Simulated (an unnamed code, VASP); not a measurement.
# TaAs in two plane-wave programs

One calculation is typed for both programs; each brings its own data sets. How far apart do they land? The cell is taken from a series of runs on this material, whose earlier steps may have relaxed, scaled, displaced or heated it; both programs get it as it stands.

Method: plane waves, with VASP 6.6.1 beside it; PBE, in the unnamed code.

## Step 1: Set-up

It takes space group I4_1md (No. 109, tetragonal). The conventional cell has a = 3.462 Å, b = 3.462 Å, c = 11.740 Å, α = 90.00°, β = 90.00°, γ = 90.00°. Nearest to Ta lie 6 As at 2.62 to 2.63 Å. Nearest to As lie 6 Ta at 2.62 to 2.63 Å. Farther neighbours are not listed.

## Step 2: VASP: relaxation of cell and atoms, PBE

The relaxed volume is the usual yardstick between codes: in a stiff, nearly cubic crystal its relative difference is about their pressure difference at one cell divided by the bulk modulus.

Lines of VASP's logs that name or quote its potential files are left out.

The input, INCAR:

```
SYSTEM = TaAs
PREC = Accurate
ENCUT = 500
EDIFF = 1E-07
NELM = 120
ISMEAR = 1
SIGMA = 0.2
LREAL = .FALSE.
ALGO = Normal
GGA = PE
NBANDS = 22
LASPH = .TRUE.
LORBIT = 11
LWAVE = .FALSE.
LCHARG = .FALSE.
ISIF = 3
IBRION = 2
NSW = 80
EDIFFG = -0.005
GGA_COMPAT = .FALSE.
NELMIN = 4
```

The input, POSCAR:

```
TaAs
1.0
   -1.7311090000      1.7311090000      5.8701060000
    1.7311090000     -1.7311090000      5.8701060000
    1.7311090000      1.7311090000     -5.8701060000
Ta As
2 2
Direct
    0.5001486770      0.0001485920      0.4999999149
    0.7501486770      0.7501485920      0.9999999149
    0.0824507258      0.5824506407      0.4999999149
    0.3324507258      0.3324506407      0.9999999149
```

The input, KPOINTS:

```
Automatic mesh
0
Gamma
12 12 12
0 0 0
```

Potentials, in the order of the species: Ta_pv and As (PBE family, release 64).

Launch:

```
$ mpirun -np 1 vasp_std
```

Numbers of over 12 decimals in the logs are rounded to 6 here.

Output:

```text
[banner, memory and clock lines left out]
running    1 mpi-ranks, on    1 nodes
 distrk:  each k-point on    1 cores,    1 groups
 distr:  one band on    1 cores,    1 groups

 POSCAR found type information on POSCAR TaAs
 POSCAR found :  2 types and       4 ions
 LDA part: xc-table for (Slater+PW92), standard interpolation
 POSCAR, INCAR and KPOINTS ok, starting setup
 FFT: planning ... GRIDC
 FFT: planning ... GRID_SOFT
 FFT: planning ... GRID
 WAVECAR not read
 entering main loop
       N       E                     dE             d eps       ncg     rms          rms(c)
DAV:   1     0.234880402998E+03    0.23488E+03   -0.16382E+04  7180   0.136E+03
DAV:   2    -0.261685088028E+02   -0.26105E+03   -0.25078E+03  8240   0.363E+02
DAV:   3    -0.367454722734E+02   -0.10577E+02   -0.10279E+02  9244   0.642E+01
DAV:   4    -0.369361539689E+02   -0.19068E+00   -0.18966E+00  8824   0.817E+00
DAV:   5    -0.369402118910E+02   -0.40579E-02   -0.40540E-02  9146   0.968E-01    0.206E+01
DAV:   6    -0.352152248669E+02    0.17250E+01   -0.54348E+00  8770   0.140E+01    0.868E+00
DAV:   7    -0.351289463919E+02    0.86278E-01   -0.48821E-01 10132   0.445E+00    0.263E+00
DAV:   8    -0.351136022212E+02    0.15344E-01   -0.47507E-02  8956   0.102E+00    0.260E-01
DAV:   9    -0.351133555079E+02    0.24671E-03   -0.45545E-03  9188   0.361E-01    0.116E-01
DAV:  10    -0.351133455348E+02    0.99732E-05   -0.48309E-04  8772   0.177E-01    0.189E-02
DAV:  11    -0.351133441135E+02    0.14213E-05   -0.35359E-05  9900   0.327E-02    0.134E-02
DAV:  12    -0.351133393639E+02    0.47496E-05   -0.12336E-05  8852   0.240E-02    0.192E-03
DAV:  13    -0.351133394113E+02   -0.47418E-07   -0.57743E-07  8948   0.494E-03
   1 F= -.35113339E+02 E0= -.35113946E+02  d E =-.351133E+02
 curvature:   0.00 expect dE= 0.000E+00 dE for cont linesearch  0.000E+00
 trial: gam= 0.00000 g(F)=  0.503E-05 g(S)=  0.132E-02 ort = 0.000E+00 (trialstep = 0.100E+01)
 search vector abs. value=  0.132E-02
 bond charge predicted
       N       E                     dE             d eps       ncg     rms          rms(c)
DAV:   1    -0.351196105974E+02   -0.62712E-02   -0.22095E-01  7370   0.439E+00    0.686E-01
DAV:   2    -0.351139757060E+02    0.56349E-02   -0.11802E-02  7394   0.857E-01    0.253E-01
DAV:   3    -0.351128428427E+02    0.11329E-02   -0.30105E-03  8630   0.408E-01    0.624E-02
DAV:   4    -0.351127703076E+02    0.72535E-04   -0.28344E-04  9302   0.923E-02    0.262E-02
DAV:   5    -0.351127661040E+02    0.42036E-05   -0.10336E-04  8888   0.745E-02    0.281E-02
DAV:   6    -0.351127606196E+02    0.54845E-05   -0.17219E-05  8910   0.257E-02    0.474E-03
DAV:   7    -0.351127605834E+02    0.36154E-07   -0.14411E-06  9912   0.634E-03    0.154E-03
DAV:   8    -0.351127607271E+02   -0.14373E-06   -0.40545E-08  5308   0.121E-03    0.252E-04
DAV:   9    -0.351127607465E+02   -0.19317E-07   -0.11969E-08  4510   0.816E-04
   2 F= -.35112761E+02 E0= -.35113378E+02  d E =0.578665E-03
 trial-energy change:    0.000579  1 .order    0.000551   -0.001322    0.002424
 step:   0.3429(harm=  0.3529)  dis= 0.00008  next Energy=   -35.113565 (dE=-0.226E-03)
 bond charge predicted
       N       E                     dE             d eps       ncg     rms          rms(c)
DAV:   1    -0.351164800787E+02   -0.37194E-02   -0.94925E-02  7364   0.286E+00    0.451E-01
DAV:   2    -0.351140674504E+02    0.24126E-02   -0.50362E-03  7352   0.562E-01    0.167E-01
DAV:   3    -0.351135844366E+02    0.48301E-03   -0.13205E-03  8630   0.271E-01    0.419E-02
DAV:   4    -0.351135617439E+02    0.22693E-04   -0.12541E-04  9304   0.610E-02    0.172E-02
DAV:   5    -0.351135642126E+02   -0.24687E-05   -0.50647E-05  8846   0.520E-02    0.196E-02
DAV:   6    -0.351135632341E+02    0.97855E-06   -0.76676E-06  8786   0.173E-02    0.431E-03
DAV:   7    -0.351135632933E+02   -0.59273E-07   -0.98385E-07 10028   0.516E-03
   3 F= -.35113563E+02 E0= -.35114174E+02  d E =-.223882E-03
 curvature:  -0.18 expect dE=-0.485E-06 dE for cont linesearch -0.932E-07
 trial: gam=-0.01791 g(F)=  0.185E-05 g(S)=  0.897E-06 ort = 0.264E-04 (trialstep = 0.869E+00)
 search vector abs. value=  0.222E-05
 reached required accuracy - stopping structural energy minimisation
```

OUTCAR, selected parts (step 2):

```text
ion  position               nearest neighbor table
   1  0.500  0.000  0.500-   4 2.62   4 2.62   3 2.63   3 2.63   3 2.63   3 2.63   2 3.41   2 3.41
                             2 3.41   2 3.41
   2  0.750  0.750  1.000-   3 2.62   3 2.62   4 2.63   4 2.63   4 2.63   4 2.63   1 3.41   1 3.41
                             1 3.41   1 3.41
   3  0.082  0.582  0.500-   2 2.62   2 2.62   1 2.63   1 2.63   1 2.63   1 2.63
   4  0.332  0.332  1.000-   1 2.62   1 2.62   2 2.63   2 2.63   2 2.63   2 2.63

  LATTYP: Found a body centered tetragonal cell.
 ALAT       =     3.4622180000
 C/A-ratio  =     3.3909511186

 Subroutine GETGRP returns: Found  8 space group operations
 (whereof  4 operations were pure point group operations)

The static configuration has the point symmetry C_2v.
 The point group associated with its full space group is C_4v.

 Found    163 irreducible k-points:

   k-points           NKPTS =    163   k-points in BZ     NKDIM =    163   number of bands    NBANDS=     22

   dimension x,y,z NGX =    48 NGY =   48 NGZ =   48
   dimension x,y,z NGXF=    96 NGYF=   96 NGZF=   96

   ENCUT  =  500.0 eV  36.75 Ry    6.06 a.u.  11.60 11.60 11.60*2*pi/ulx,y,z

   NELECT =      32.0000    total number of electrons

 k-points in reciprocal lattice and weights: Automatic mesh
   0.00000000  0.00000000  0.00000000       0.001
   0.08333333  0.00000000 -0.00000000       0.005
   0.16666667  0.00000000 -0.00000000       0.005
   0.25000000  0.00000000 -0.00000000       0.005
   0.33333333  0.00000000 -0.00000000       0.005
   0.41666667  0.00000000  0.00000000       0.005
   0.50000000  0.00000000 -0.00000000       0.002
   0.08333333  0.08333333 -0.00000000       0.005
   0.16666667  0.08333333 -0.00000000       0.009
[...]
-0.41666667 -0.41666667  0.41666667       0.001
   0.50000000  0.50000000  0.50000000       0.001

 average (electrostatic) potential at core
       1 -36.4929       2 -36.4929       3 -47.9432       4 -47.9432

 E-fermi :   6.8572

 k-point     1 :       0.0000    0.0000    0.0000
  band No.  band energies     occupation
    ...
     12       4.3849      2.00000
     13       4.5437      2.00000
     14       4.9521      2.00000
     15       5.2172      2.00000
     16       5.2172      2.00000
     17       7.7188     -0.00000
     18       8.3794     -0.00000
     19       9.1550     -0.00000
     20       9.8650     -0.00000
     21       9.8650     -0.00000
    ...

 k-point     2 :       0.0833    0.0000   -0.0000
  band No.  band energies     occupation
    ...
     12       4.3148      2.00000
     13       4.5940      2.00000
     14       4.8257      2.00000
     15       5.1879      2.00000
     16       5.4219      2.00000
     17       7.5883     -0.00000
     18       8.2184     -0.00000
     19       9.1590     -0.00000
     20       9.5271     -0.00000
     21      10.1061     -0.00000
    ...

 k-point     3 :       0.1667    0.0000   -0.0000
  band No.  band energies     occupation
    ...
     12       4.1392      2.00000
     13       4.7298      2.00000
     14       4.9704      2.00000
     15       5.0550      2.00000
     16       5.7513      2.00000
     17       7.3741     -0.00157
     18       7.9971     -0.00000
     19       8.6561     -0.00000
     20       9.3242     -0.00000
     21       9.8027     -0.00000
    ...

  Total        0.0057974      0.0057974     -0.0026722      0.0000000      0.0000000      0.0000000
  in kB        0.1316940      0.1316940     -0.0607018      0.0000000      0.0000000      0.0000000
  external PRESSURE =       0.0675621 kB  Pullay stress =       0.0000000 kB

  energy-cutoff  :      500.00
  volume of cell :       70.53
      direct lattice vectors                 reciprocal lattice vectors
    -1.732570959  1.732570959  5.874006521     0.000000000  0.288588469  0.085120777
     1.732570959 -1.732570959  5.874006521     0.288588469  0.000000000  0.085120777
     1.732570959  1.732570959 -5.874006521     0.288588469  0.288588469  0.000000000

 POSITION                                       TOTAL-FORCE (eV/Angst)
 -----------------------------------------------------------------------------------
     -0.00000      1.73257      0.00183        -0.000000      0.000000      0.003096
      1.73257      1.73257      2.93883         0.000000     -0.000000      0.003096
      1.73257      0.00000      0.96855         0.000000     -0.000000     -0.003096
      1.73257      1.73257     -1.96846         0.000000      0.000000     -0.003096
 -----------------------------------------------------------------------------------
    total drift:                                0.000144      0.000009     -0.000003

  FREE ENERGIE OF THE ION-ELECTRON SYSTEM (eV)
  ---------------------------------------------------
  free  energy   TOTEN  =       -35.1135632933 eV

  energy  without entropy=      -35.1153947442  energy(sigma->0) =      -35.11417378

 reached required accuracy - stopping structural energy minimisation

 total charge
# of ion       s       p       d       tot
------------------------------------------
    1        0.275   6.155   2.375   8.805
    2        0.275   6.155   2.375   8.805
    3        1.188   1.664   0.080   2.932
    4        1.188   1.664   0.080   2.932
--------------------------------------------------
tot          2.926  15.638   4.911  23.474

[... 3 further parts left out ...]
```

## Step 3: unnamed code: relaxation of cell and atoms, PBE

The unnamed code runs on its default PAW (the set named soft_2) files.

The same cell, functional, mesh and smearing now go to the unnamed code, which takes its cutoff from its data sets.

The input, input.yaml:

```yaml
crystal:
  lattice:
    - [-1.7311090197, 1.7311090197, 5.8701057782]
    - [1.7311090197, -1.7311090197, 5.8701057782]
    - [1.7311090197, 1.7311090197, -5.8701057782]
  atoms:
    - { symbol: Ta, position: [0.5001486967, 1.0001486967, 0.5] }
    - { symbol: Ta, position: [0.7501486967, 0.7501486967, 0.0] }
    - { symbol: As, position: [0.0824507233, 0.5824507233, 0.5] }
    - { symbol: As, position: [0.3324507233, 0.3324507233, 0.0] }
kpoints:
  mp_grid: { grid: [12, 12, 12] }
hamiltonian:
  xc: pbe
scf:
  occupations: { method: methfessel_paxton, width: 0.2 }
output:
  forces: true
  stress: true
  eigenvalues: true
relax:
  adjacent_minimum: "off"
  f_tol: 0.001
  max_steps: 60
  cell: { stress_tol: 0.01 }
```

Launch:

```
$ dft run input.yaml --threads 4 --pin off --max-ram 10240MiB --backend cpu --events-out ev --progress --plain --runs-dir out
```

Output:

```text
basis.fft_grid_basis auto: the FFT boxes are laid along the combinations [[1, 0, 1], [0, 1, 1], [0, 0, 1]] of the cell's own vectors, 3.462, 3.462 and 6.360 Å long. The dense box has 24×24×45 points. Along the cell's own vectors, as sized, it would have 45×45×45, 3.52 times as many. Of the 8 symmetry operations that the crystal satisfies within crystal.symmetry.tolerance (time reversal apart; of a slab, those that ke [...]
Engine: dft, aarch64-unknown-linux-gnu
Pseudopotentials: kind: paw
Pseudopotential: Ta, paw, valence charge 13, recommended cutoff 420 eV (normal), Ta.paw
Pseudopotential: As, paw, valence charge 15, recommended cutoff 420 eV (normal), As.paw
Functional definition: PBE
  parameter kappa = 0.804
  parameter beta = 0.066725
  exchange = pbe_x(kappa = kappa, mu = beta*pi^2/3)
  correlation = pbe_c(beta = beta)
Crystal: 4 atoms, lattice volume = 70.365 Å³
Basis set: ecut = 420 eV, 1395 PW (Γ), FFT grids on a1+a3, a2+a3, a3, exchange–correlation on 48×48×90 points (8 copies of the dense FFT grid, shifted against one another)
Bands: 34, of which v1, the nominal top of the filled ones, is band 28 counted from 1 (27 counted from 0)
Symmetry: 8 space group operations
Space group: I41md (ITA 109), of the structure as read, at distance tolerance 4.1e-5 Å
k-points: 163 of 1728 (time reversal used)
Non-local potential: Ta, projectors of the file, l = 0: 3, l = 1: 2, l = 2: 2, l = 3: 1
Non-local potential: As, projectors of the file, l = 0: 2, l = 1: 2, l = 2: 3, l = 3: 1
PAW form: soft (Blöchl's): semilocal exchange-correlation on the pseudo side does not see the compensation charge
PAW one-centre angular grid: Ta, 590 points (default); XC on 64 Gauss nodes
PAW one-centre angular grid: As, 590 points (default); XC on 64 Gauss nodes
Initial density: superposition of atomic densities (neutral atoms: chi_scale 0, normalization atom), corrected by the library's trained network
Initial wavefunctions: pseudopotential atomic-orbital guess
Functional: x = pbe(κ = 0.804, μ = 0.219515), c = pbe(β = 0.066725)
SCF iter   1: F=—  HF=-29578.955845 eV  |F-HF|=—  |Δ(HF+E_count)|=         —  Δρ=7.32e-3  dr2=3.28e-2  ethr=1.77e-3  ⟨swp⟩=5.0  Hψ=20749  notcnv=0
preconditioner: auto → Kerker (q_TF=auto, 2.626 Å⁻¹)  [metal: Δε(μ)=0.025 eV  Ē_g=7.466 eV  σ=0.200 eV  W_gap=0.11  n_scr=24 (ndim 8)  ℏωp=19.8 eV  f_vac=0.000  D(μ)=0.48/eV (n_scr^D=2)]
SCF iter   2: F=—  HF=-29578.953492 eV  |F-HF|=—  |Δ(HF+E_count)|=   2.35e-3  S|Δr|=    0.00e0  Δρ=4.32e-3  dr2=1.10e-2  ethr=5.86e-5  ⟨swp⟩=1.0  Hψ=6846  notcnv=0
SCF iter   3: F=—  HF=-29578.952960 eV  |F-HF|=—  |Δ(HF+E_count)|=   5.32e-4  S|Δr|=    0.00e0  Δρ=6.64e-4  dr2=2.93e-4  ethr=1.97e-5  ⟨swp⟩=2.8  Hψ=9267  notcnv=0
SCF iter   4: F=—  HF=-29578.952765 eV  |F-HF|=—  |Δ(HF+E_count)|=   1.95e-4  S|Δr|=    0.00e0  Δρ=3.17e-4  dr2=6.05e-5  ethr=5.22e-7  ⟨swp⟩=2.0  Hψ=9602  notcnv=0
SCF iter   5: F=—  HF=-29578.952772 eV  |F-HF|=—  |Δ(HF+E_count)|=   7.04e-6  S|Δr|=    0.00e0  Δρ=5.63e-5  dr2=3.07e-6  ethr=1.08e-7  ⟨swp⟩=2.0  Hψ=6496  notcnv=0
SCF iter   6: F=—  HF=-29578.952771 eV  |F-HF|=—  |Δ(HF+E_count)|=   6.12e-7  S|Δr|=    0.00e0  Δρ=1.33e-5  dr2=1.50e-7  ethr=5.48e-9  ⟨swp⟩=2.0  Hψ=9598  notcnv=0
SCF iter   7: F=-29578.952771 eV  HF=-29578.952771 eV  |F-HF|=2.51e-9  |Δ(HF+E_count)|=  7.86e-10  S|Δr|=    0.00e0  Δρ=3.11e-6  dr2=6.57e-9  ethr=1.79e-10  ⟨swp⟩=7.7  Hψ=19415  notcnv=0
SCF 1 converged in 7 iterations: F = -29578.952771 eV  dr2 = 6.57e-9
  greatest PAW one-centre occupation: 0.999 electrons in one spin orbital (limit 2), on the As atom at site 3 (counted from 0), in its partial waves of l = 2
relax step   1: F+E_penalty+E_count = -29578.95277101 eV  Δ(F+E_penalty+E_count) = +0.000e0 eV  max|allowed force component| = 3.115e-3 eV/Å  Δτ_max = 0.0000 Å  P = +0.003 GPa  Ω = 70.365 Å³  (7 SCF iters, dr2 threshold 1.00e-7 eV, accepted)
[...]
relax step   2: F+E_penalty+E_count = -29578.95277107 eV  Δ(F+E_penalty+E_count) = -6.740e-8 eV  max|allowed force component| = 2.539e-3 eV/Å  Δτ_max = 0.0003 Å  P = -0.002 GPa  Ω = 70.364 Å³  energy of the carried Pulay correction = +1.116e-7 eV  (5 SCF iters, dr2 threshold 6.06e-10 eV, rejected (line search))
[...]
relax step   3: F+E_penalty+E_count = -29578.95277187 eV  Δ(F+E_penalty+E_count) = -8.636e-7 eV  max|allowed force component| = 7.314e-5 eV/Å  Δτ_max = 0.0002 Å  P = -0.001 GPa  Ω = 70.365 Å³  energy of the carried Pulay correction = -1.595e-7 eV  (6 SCF iters, accepted)
[...]
relax step   4: F+E_penalty+E_count = -29578.95277183 eV  Δ(F+E_penalty+E_count) = +3.784e-8 eV  max|allowed force component| = 7.335e-5 eV/Å  Δτ_max = 0.0000 Å  P = -0.001 GPa  Ω = 70.365 Å³  stress off target by 1.75e-3 GPa  SCF on the basis re-selected at this cell (its energy is not comparable with the rows above)  (5 SCF iters)
basis re-selected at this cell: Δ(F+E_penalty+E_count) = +3.784e-8 eV, ΔP = +0.000 GPa vs the last step (what re-selecting the basis moved, of the pressure what is left beyond the Pulay correction that the steps carried, after the strain that the cell walked since its last selection, with what the two solves' SCF thresholds leave and, on support functions, any second-order correction that the steps lacked; it is no m [...]
SCF converged after 5 iterations
Stability not checked: this state was not tested for a lower state beside it, because cold or Methfessel-Paxton smearing, or corrected tetrahedra, fill the levels in a way that the test cannot read (fill_not_monotonic; see scf.lower_state_search)
Free energy (F): -29578.952772 eV
Harris-Foulkes:  -29578.952772 eV  (|F-HF|=0.00e0)
Internal energy: -29578.954605 eV  (E = F + TS)
E sigma→0 (E₀):  -29578.953230 eV
Entropy (-TS):   0.001833 eV (0.458 meV/atom)
Fermi energy:    16.850479 eV
--- Per-component energies (eV) ---
  E_band       = -564.213611
  E_kinetic    = 942.204819
  E_local      = -4078.534036  (includes V_loc(G=0)·N_el)
  E_nonlocal   = -1311.350332
  E_hartree    = 2109.581986
  E_xc         = -597.758682
  E_vxc        = -570.152253  (∫ρ·V_xc dr)
  E_paw        = -20465.777571  (= ΣΔE_a)
  E_vpaw       = 234.453933  (= ΣTr[D̂ρ^β])
  E_aug_tail   = 0.000308  (compensation charges beyond the density's cutoff)
  E_ewald      = -6177.321098
  E_smearing   = 0.001833  (= −TS)
  E_closure    = -0.000000  (closes the sum)
  Σ components = -29578.952772   (vs F -29578.952772, Δ=0.00e0)
--- Forces (eV/Å), atoms counted from 1 ---
  atom   1  Ta     0.00000000    -0.00000000    -0.00007336
  atom   2  Ta    -0.00000000    -0.00000000    -0.00007336
  atom   3  As     0.00000000     0.00000000     0.00007333
  atom   4  As     0.00000000     0.00000000     0.00007333
  max |Σ_I F_I| component: 6.71e-8 eV/Å
--- Stress (GPa, compression-positive) ---
       -0.000288       0.000000       0.000000
        0.000000      -0.000288      -0.000000
        0.000000      -0.000000      -0.001748
  P = ⅓ Tr σ = -0.0008 GPa (-0.008 kbar)
--- Band table (eV; the first three rows and the last of 163) ---
  k-point 0: bands = [... 24 lower, 14.5304, 14.9388, 15.1998, 15.1998, 17.7195, 18.3838, 19.1554, 19.8607, ... 2 higher]
  k-point 1: bands = [... 24 lower, 14.2423, 14.7634, 15.3534, 15.5369, 17.4221, 18.0020, 19.3232, 19.5077, ... 2 higher]
  k-point 2: bands = [... 24 lower, 13.7312, 15.0441, 15.8111, 15.9592, 17.1600, 17.2236, 19.0057, 19.6840, ... 2 higher]
  k-point 162: bands = [... 24 lower, 14.0882, 14.0882, 15.8736, 15.8736, 18.0332, 18.0332, 19.1102, 19.1102, ... 2 higher]
--- Relaxed structure (3 steps of the walk, 2 accepted, 1 SCFs on fresh bases) ---
  F+E_penalty+E_count = -29578.95277183 eV   max|allowed force component| = 7.335e-5 eV/Å   (the final SCF, on the basis selected at the relaxed cell)
  cell:  # Å, volume = 70.3653 Å³
    - [-1.731161, 1.731161, 5.869802]
    - [1.731161, -1.731161, 5.869802]
    - [1.731161, 1.731161, -5.869802]
  atoms:
    - { symbol: Ta, position: [0.500163, 1.000163, 0.500000] }
    - { symbol: Ta, position: [0.750163, 0.750163, 0] }
    - { symbol: As, position: [0.082437, 0.582437, 0.500000] }
    - { symbol: As, position: [0.332437, 0.332437, 0] }
```

Elapsed: 29 s, on 4 threads of Arm Neoverse V2, shared host; peak memory 0.6 GiB.

## Step 4: Differences

Known differences besides the potentials themselves: the data sets hold 56 valence electrons in the unnamed code (on its default PAW (the set named soft_2) files) and 32 in VASP; the cutoff is 420 eV in the unnamed code and 500 eV in VASP; the unnamed code adds a Pulay correction to the stress that steers its cell, VASP none. Total energies have different zeros and are not compared.

The two programs side by side:

| quantity | unnamed code | VASP | difference |
| --- | --- | --- | --- |
| volume (Å³) | 70.37 | 70.53 | -0.23 % |
| edge a after relaxation, in the typed setting (Å) | 6.360 | 6.365 | -0.07 % |

## Step 5: What came out

```
difference in volume (relaxation of cell and atoms, PBE) : -0.23 %
```

In words: The difference in volume is -0.23 % (relaxation of cell and atoms, PBE), within the 1.2 % picked in this series as the mark of a large difference, as far as the stopping tolerances let one tell. The data sets hold unlike numbers of valence electrons (56 in the unnamed code and 32 in VASP), so part of the differences may come from the potentials. Such differences can come from data sets, numerical settings and the points named under the comparisons, not from the functional's error against experiment.

[Lines on the potential files, build, host, timing and source positions are cut from VASP's logs without a mark.]

[Logs are printed without paths, hosts, clocks, repeated set-up lines and the standing remarks that a program may print on its own settings, such as how far it seeks lower states.]

[Hosts, paths, dates, database ids (printed as entryN), source tags and the programs' standing remarks are cut or masked in the printed files.]

[VASP runs that did not converge can be left out without a line of their own.]
